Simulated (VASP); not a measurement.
# SmZn2: molecular dynamics

Wanted: temperature, pressure and structure of SmZn2 along a short trajectory. The start is a cell from a database of measured crystal structures.

Calculated with VASP 6.6.1; PBEsol, 4f electrons in the core; plane waves and PAW (Sm_3, Zn).

Report form: the programs' logs are mostly left out.

## Step 1: Set-up

It takes space group Imma (No. 74, orthorhombic). Conventional cell: a = 4.552 Å, b = 7.299 Å, c = 7.590 Å, α = 90.00°, β = 90.00°, γ = 90.00°. Nearest to Sm lie 12 Zn at 3.08 to 3.34 Å. Zn has 4 Zn at 2.61 to 2.86 Å and 6 Sm at 3.08 to 3.34 Å nearest. Farther neighbours are not listed.

Coordinates:

```cif
data_structure
_symmetry_space_group_name_H-M 'P 1'
_symmetry_Int_Tables_number 1
_cell_length_a 5.7359
_cell_length_b 5.7359
_cell_length_c 5.7359
_cell_angle_alpha 133.244
_cell_angle_beta 100.974
_cell_angle_gamma 97.153
_cell_volume 126.09
loop_
_atom_site_label
_atom_site_type_symbol
_atom_site_fract_x
_atom_site_fract_y
_atom_site_fract_z
_atom_site_occupancy
Sm1 Sm 0.21800 0.46800 0.75000 1
Sm2 Sm 0.78200 0.53200 0.25000 1
Zn3 Zn 0.38800 0.83400 0.55400 1
Zn4 Zn 0.78000 0.83400 0.94600 1
Zn5 Zn 0.61200 0.16600 0.44600 1
Zn6 Zn 0.22000 0.16600 0.05400 1
```

## Step 2: Relax the host

The later steps need the crystal at this functional's own lattice; a raised cutoff keeps the stress reliable while the cell changes.

INCAR

```
SYSTEM = SmZn2
PREC = Accurate
ENCUT = 360
EDIFF = 1E-06
NELM = 120
ISMEAR = 1
SIGMA = 0.15
LREAL = .FALSE.
ALGO = Normal
GGA = PS
NBANDS = 43
LORBIT = 11
LWAVE = .FALSE.
LCHARG = .FALSE.
KPAR = 4
IBRION = 2
NSW = 40
ISIF = 3
EDIFFG = -0.02
POTIM = 0.4
```

POSCAR

```
SmZn2
1.0
   -2.2760000000      3.6495000000      3.7950000000
    2.2760000000     -3.6495000000      3.7950000000
    2.2760000000      3.6495000000     -3.7950000000
Sm Zn
2 4
Direct
    0.2180000000      0.4680000000      0.7500000000
    0.7820000000      0.5320000000      0.2500000000
    0.3880000000      0.8340000000      0.5540000000
    0.7800000000      0.8340000000      0.9460000000
    0.6120000000      0.1660000000      0.4460000000
    0.2200000000      0.1660000000      0.0540000000
```

KPOINTS

```
Automatic mesh
0
Gamma
6 6 6
0 0 0
```

Potentials, in the order of the species: Sm_3 and Zn (PBE family, release 64).

The run is started by

```
$ mpirun -np 4 vasp_std
```

Wall time 3 min (4 MPI ranks of Intel Xeon 6975P-C (Granite Rapids), shared host); peak memory 1.2 GiB.

The data set Sm_3 holds the 4f electrons frozen in the core, so no f bands or f moments appear. The k-mesh is coarse for a metal. The PAW data sets were made with PBE, which is usual practice but a small mismatch for other functionals. The run keeps the 8 symmetry operations of its start, so it cannot find a distortion of lower symmetry.

Step by step:

| step | energy less that of the first step (eV) | largest force (eV/Å) | pressure (GPa) | volume (Å³) |
| --- | --- | --- | --- | --- |
| 1 | 0.0000 | 0.0793 | -3.82 | 126.09 |
| 2 | -0.0912 | 0.2226 | 0.04 | 118.92 |
| 3 | -0.0912 | 0.2240 | 0.16 | 118.85 |
| 4 | -0.0961 | 0.1703 | 0.14 | 118.75 |
| 5 | -0.0998 | 0.0669 | 0.13 | 118.55 |
| 6 | -0.1014 | 0.0510 | -0.13 | 118.82 |
| 7 | -0.1020 | 0.0547 | -0.18 | 119.03 |
| 8 | -0.1018 | 0.0613 | -0.59 | 119.43 |
| 9 | -0.1022 | 0.0575 | -0.27 | 119.18 |
| 10 | -0.1036 | 0.0540 | -0.08 | 118.86 |
| 11 | -0.1041 | 0.0518 | -0.09 | 118.69 |
| 12 | -0.1047 | 0.0477 | 0.23 | 118.33 |
| 13 | -0.1056 | 0.0418 | 0.12 | 118.34 |
| 14 | -0.1077 | 0.0288 | 0.10 | 118.35 |
| 15 | -0.1079 | 0.0476 | -0.17 | 118.36 |
| 16 | -0.1084 | 0.0310 | -0.02 | 118.35 |
| 17 | -0.1088 | 0.0185 | -0.10 | 118.30 |
| 18 | -0.1089 | 0.0072 | -0.08 | 118.24 |
| 19 | -0.1088 | 0.0064 | 0.09 | 118.00 |

| conventional cell, symmetrised | before | after | change |
| --- | --- | --- | --- |
| a (Å) | 4.552 | 4.491 | -1.3 % |
| b (Å) | 7.299 | 7.203 | -1.3 % |
| c (Å) | 7.590 | 7.297 | -3.9 % |
| volume (Å³/atom) | 21.01 | 19.67 | -6.4 % |

The atoms that moved most (Å, as changes of fractional coordinates times the final cell):

| atom | dx | dy | dz | length |
| --- | --- | --- | --- | --- |
| Sm1 | 0.000 | 0.000 | -0.081 | 0.081 |
| Sm2 | 0.000 | 0.000 | 0.081 | 0.081 |
| Zn6 | 0.000 | 0.033 | -0.010 | 0.034 |
| Zn5 | 0.000 | -0.033 | -0.010 | 0.034 |
| Zn4 | 0.000 | -0.033 | 0.010 | 0.034 |
| Zn3 | 0.000 | 0.033 | 0.010 | 0.034 |

The relaxed structure:

```
Sm Zn
1.0
    -2.24533    3.60127    3.64840
     2.24533   -3.60127    3.64840
     2.24533    3.60127   -3.64840
Sm Zn
2 4
Direct
  0.20689 0.45689 0.75000
  0.79311 0.54311 0.25000
  0.39394 0.83537 0.55856
  0.77681 0.83537 0.94144
  0.60606 0.16463 0.44144
  0.22319 0.16463 0.05856
```

Numbers from this step:

```
electronic cycles       : 132
electrons               : 70
free energy (TOTEN)     : -18.80 eV
energy at zero smearing : -18.80 eV
Fermi energy            : 3.028 eV
metallic                : yes
```

The run ended after 19 ionic steps, 0.109 eV below its first step, once forces and stress met EDIFFG = -0.02.

## Step 3: Relax the host again, on a new basis

The volume changed by more than 5 %, so the plane waves of the start no longer fit; a second relaxation removes that error.

Edit INCAR of step 2 so:

```diff
@@ -16,3 +16,3 @@
 IBRION = 2
-NSW = 40
+NSW = 30
 ISIF = 3
```

POSCAR

```
SmZn2
1.0
   -2.2453347637      3.6012706100      3.6484010009
    2.2453347637     -3.6012706100      3.6484010009
    2.2453347637      3.6012706100     -3.6484010009
Sm Zn
2 4
Direct
    0.2068864559      0.4568864559      0.7500000000
    0.7931135441      0.5431135441      0.2500000000
    0.3939367770      0.8353733406      0.5585634364
    0.7768099042      0.8353733406      0.9414365636
    0.6060632230      0.1646266594      0.4414365636
    0.2231900958      0.1646266594      0.0585634364
```

KPOINTS is that of step 2.

The run is started by

```
$ mpirun -np 4 vasp_std
```

It took 25 s on 4 MPI ranks; peak memory 1.1 GiB; 96 s of CPU time.

Little changed from the start: no atom moved by 0.005 Å and no cell edge by 0.1 %.

Numbers from this step:

```
electronic cycles       : 19
free energy (TOTEN)     : -18.79 eV
energy at zero smearing : -18.79 eV
Fermi energy            : 3.015 eV
```

The run ended after 2 ionic steps, 0.000 eV below its first step, once forces and stress met EDIFFG = -0.02.

## Step 4: Molecular dynamics

System of this step: SmZn2. It takes space group Imma (No. 74, orthorhombic). Conventional cell: a = 4.493 Å, b = 7.209 Å, c = 7.303 Å, α = 90.00°, β = 90.00°, γ = 90.00°. Nearest to Sm lie 12 Zn at 3.04 to 3.28 Å. Zn has 4 Zn at 2.55 to 2.76 Å and 6 Sm at 3.04 to 3.28 Å nearest. Farther neighbours are not listed.

Few k-points, a looser threshold and, at fixed cell, a modest cutoff make many steps affordable, at some cost in the accuracy of forces and more in that of pressure. The electronic smearing is set to the highest ionic temperature of the stage, and to no less than 300 K.

INCAR

```
SYSTEM = SmZn2
PREC = Normal
ENCUT = 240
EDIFF = 1E-04
NELM = 120
ISMEAR = -1
SIGMA = 0.1293
LREAL = Auto
ALGO = VeryFast
GGA = PS
NBANDS = 173
LWAVE = .FALSE.
LCHARG = .FALSE.
NCORE = 4
IBRION = 0
NSW = 180
POTIM = 2
TEBEG = 300
TEEND = 1500
ISYM = 0
ISIF = 2
NELMIN = 4
MAXMIX = 40
NBLOCK = 5
RANDOM_SEED = 324038 0 0
NWRITE = 1
MDALGO = 0
SMASS = -1
```

POSCAR

```
SmZn2
1.0
    0.0000000000      0.0000000000      7.3029339132
    4.4929707460     -7.2093030394      0.0000000000
    4.4929707460      7.2093030394     -7.3029339132
Sm Zn
8 16
Direct
    0.3318619810      0.1250000000      0.3750000000
    0.3318619810      0.1250000000      0.8750000000
    0.8318619810      0.6250000000      0.3750000000
    0.8318619810      0.6250000000      0.8750000000
    0.6681380190      0.8750000000      0.1250000000
    0.6681380190      0.8750000000      0.6250000000
    0.1681380190      0.3750000000      0.1250000000
    0.1681380190      0.3750000000      0.6250000000
    0.6146413819      0.2207075941      0.2792924060
    0.6146413819      0.2207075941      0.7792924060
    0.1146413819      0.7207075941      0.2792924060
    0.1146413819      0.7207075941      0.7792924060
    0.8060565700      0.0292924060      0.4707075941
    0.8060565700      0.0292924059      0.9707075940
    0.3060565700      0.5292924060      0.4707075941
    0.3060565700      0.5292924059      0.9707075940
    0.3853586182      0.7792924060      0.2207075941
    0.3853586182      0.7792924060      0.7207075941
    0.8853586182      0.2792924060      0.2207075941
    0.8853586182      0.2792924060      0.7207075941
    0.1939434300      0.9707075940      0.0292924060
    0.1939434301      0.9707075940      0.5292924060
    0.6939434300      0.4707075940      0.0292924060
    0.6939434300      0.4707075940      0.5292924060
```

KPOINTS

```
Automatic mesh
0
Gamma
2 2 2
0 0 0
```

The run is started by

```
$ mpirun -np 4 vasp_std
```

Run time: 21 min. Hardware: 4 MPI ranks; peak memory 0.86 GiB.

The trajectory, sampled:

| time (fs) | T (K) | potential (meV/atom) |
| --- | --- | --- |
| 2.0 | 307 | 0.0 |
| 26.0 | 343 | 12.6 |
| 50.0 | 360 | 41.5 |
| 74.0 | 528 | 63.7 |
| 98.0 | 561 | 83.6 |
| 122.0 | 707 | 111.9 |
| 146.0 | 734 | 142.9 |
| 170.0 | 748 | 175.6 |
| 192.0 | 940 | 190.1 |
| 216.0 | 1023 | 177.1 |
| 240.0 | 1072 | 172.1 |
| 264.0 | 1170 | 182.7 |
| 288.0 | 1296 | 164.5 |
| 312.0 | 1340 | 152.6 |
| 336.0 | 1388 | 163.6 |
| 360.0 | 1443 | 177.7 |

Mean square displacement at the end: Sm 0.091 Å², Zn 0.12 Å².

Positions (Å) and forces (eV/Å) at 360.0 fs:

```xyz
24
Lattice="0.000 0.000 7.303 4.493 -7.209 0.000 4.493 7.209 -7.303" Properties=species:S:1:pos:R:3:forces:R:3 pbc="T T T"
Sm    2.379    1.524   -0.575   -0.409   -0.260    0.971
Sm    4.403    5.165   -3.918    1.020    1.671   -0.014
Sm    4.597   -1.662    3.080   -0.263   -0.256    1.297
Sm    6.539    2.063   -0.318    0.286   -1.325    0.151
Sm    4.721   -5.262    4.225   -1.198   -0.982   -0.907
Sm    6.758   -2.018    0.497   -0.358    1.740   -0.430
Sm    2.369   -1.922    0.148   -1.180    1.422    0.415
Sm    4.402    1.893   -3.303    0.828   -1.380    0.073
Zn    2.171    0.432    2.369    0.119   -0.067    0.038
Zn    4.013    3.844   -1.233    2.619    0.494    0.809
Zn    4.476   -3.342   -0.980   -0.133    0.162    0.287
Zn    6.697    0.994   -4.868    0.819   -0.942    0.041
Zn    2.529    3.404    2.722   -2.769   -0.626   -0.218
Zn    4.377    6.727   -1.423    0.425   -0.147    1.048
Zn    4.581   -0.397   -1.148    0.515   -0.342   -0.324
Zn    2.324   -3.680    2.329   -0.192   -0.515    0.989
Zn    4.703   -4.169    1.572   -0.164    0.041   -0.970
Zn    6.822   -0.209   -2.620   -0.649   -0.053    0.142
Zn    2.223   -0.730    4.685    0.192    0.708    0.004
Zn    4.217    3.034    1.182    1.173    0.128   -0.299
Zn    4.551   -6.643    0.991   -0.498   -0.528    0.177
Zn    6.484   -3.241   -2.184   -0.144    0.982   -1.269
Zn    2.181   -3.226    4.941    0.255   -0.033   -1.076
Zn    4.531    0.495    1.339   -0.305    0.122   -0.965
```

This step gave:

```yaml
electronic_cycles: 734
electrons: 280
mean_temperature_over_the_second_half: 1192 K
mean_potential_energy_over_the_second_half: -2.954 eV/atom
```

The pair distribution g(r) has structure finer than the step of the table below, so its rows give means over 0.25 Å, whole bins alone (the curve runs from 0.0429 to 5.96 Å). Peaks (Å: height): Zn-Zn 2.614: 3.41, 4.243: 1.59; Zn-Sm 3.043: 5.29, 5.443: 1.71; Sm-Sm 3.643: 3.34, 3.814: 2.20, 4.757: 1.01, 5.700: 2.39.

Second half of the stage. The pair distribution g(r) by r; means over each step:

| r (Å) | Zn-Zn | Zn-Sm | Sm-Sm |
| --- | --- | --- | --- |
| 2.00 | 0 | 0 | 0 |
| 2.25 | 0.772 | 0 | 0 |
| 2.50 | 2.44 | 0.1000 | 0 |
| 2.75 | 1.83 | 1.71 | 0 |
| 3.00 | 0.577 | 4.69 | 0 |
| 3.25 | 0.332 | 2.91 | 0.480 |
| 3.50 | 0.213 | 1.07 | 2.09 |
| 3.75 | 0.420 | 0.733 | 2.15 |
| 4.00 | 0.923 | 0.255 | 1.02 |
| 4.25 | 1.38 | 0.165 | 0.737 |
| 4.50 | 1.38 | 0.237 | 0.722 |
| 4.75 | 1.29 | 0.390 | 0.903 |
| 5.00 | 1.23 | 0.685 | 0.765 |
| 5.25 | 1.14 | 1.25 | 1.22 |
| 5.50 | 1.08 | 1.59 | 1.99 |
| 5.75 | 0.973 | 1.20 | 2.26 |

From every step, with the plain mean of all displacements taken off; figures from the saved frames alone differ a little. Mean square displacement against time:

| time (fs) | Sm (Å²) | Zn (Å²) |
| --- | --- | --- |
| 20 | 0.00275 | 0.0039 |
| 40 | 0.0122 | 0.0148 |
| 60 | 0.0316 | 0.0299 |
| 80 | 0.0599 | 0.0464 |
| 100 | 0.0915 | 0.0658 |
| 120 | 0.124 | 0.0892 |
| 140 | 0.159 | 0.112 |
| 160 | 0.195 | 0.130 |
| 180 | 0.222 | 0.143 |
| 200 | 0.227 | 0.156 |
| 220 | 0.208 | 0.173 |
| 240 | 0.177 | 0.19 |
| 260 | 0.143 | 0.200 |
| 280 | 0.113 | 0.194 |
| 300 | 0.0943 | 0.176 |
| 320 | 0.0874 | 0.155 |
| 340 | 0.0888 | 0.133 |

## Step 5: Summary of results

| Item | Value |
| --- | --- |
| stage 1 (rescale, 300 to 1500 K) | mean temperature over the second half 1192 K |

**Reading.** Over the second half of the last stage the temperature averages 1192 K, against a target of 1500 K at its end. The stage lasts 358 fs, and over its second half the mean square displacements average 0.14 Å² for Sm and 0.17 Å² for Zn. In the last stage all atoms vibrate about fixed places. The run is short and the cell small, so averages carry sampling noise and a crystal can overheat past its melting point. Pair distances beyond half the cell's width count periodic images.

[Lines on the potential files, build, host, timing and source positions are cut from VASP's logs without a mark.]

[Logs are printed without paths, hosts, clocks, repeated set-up lines and the standing remarks that a program may print on its own settings, such as how far it seeks lower states.]

[Hosts, paths, dates, database ids (printed as entryN), source tags and the programs' standing remarks are cut or masked in the printed files.]

[Runs that stopped without an error message from VASP are left out.]
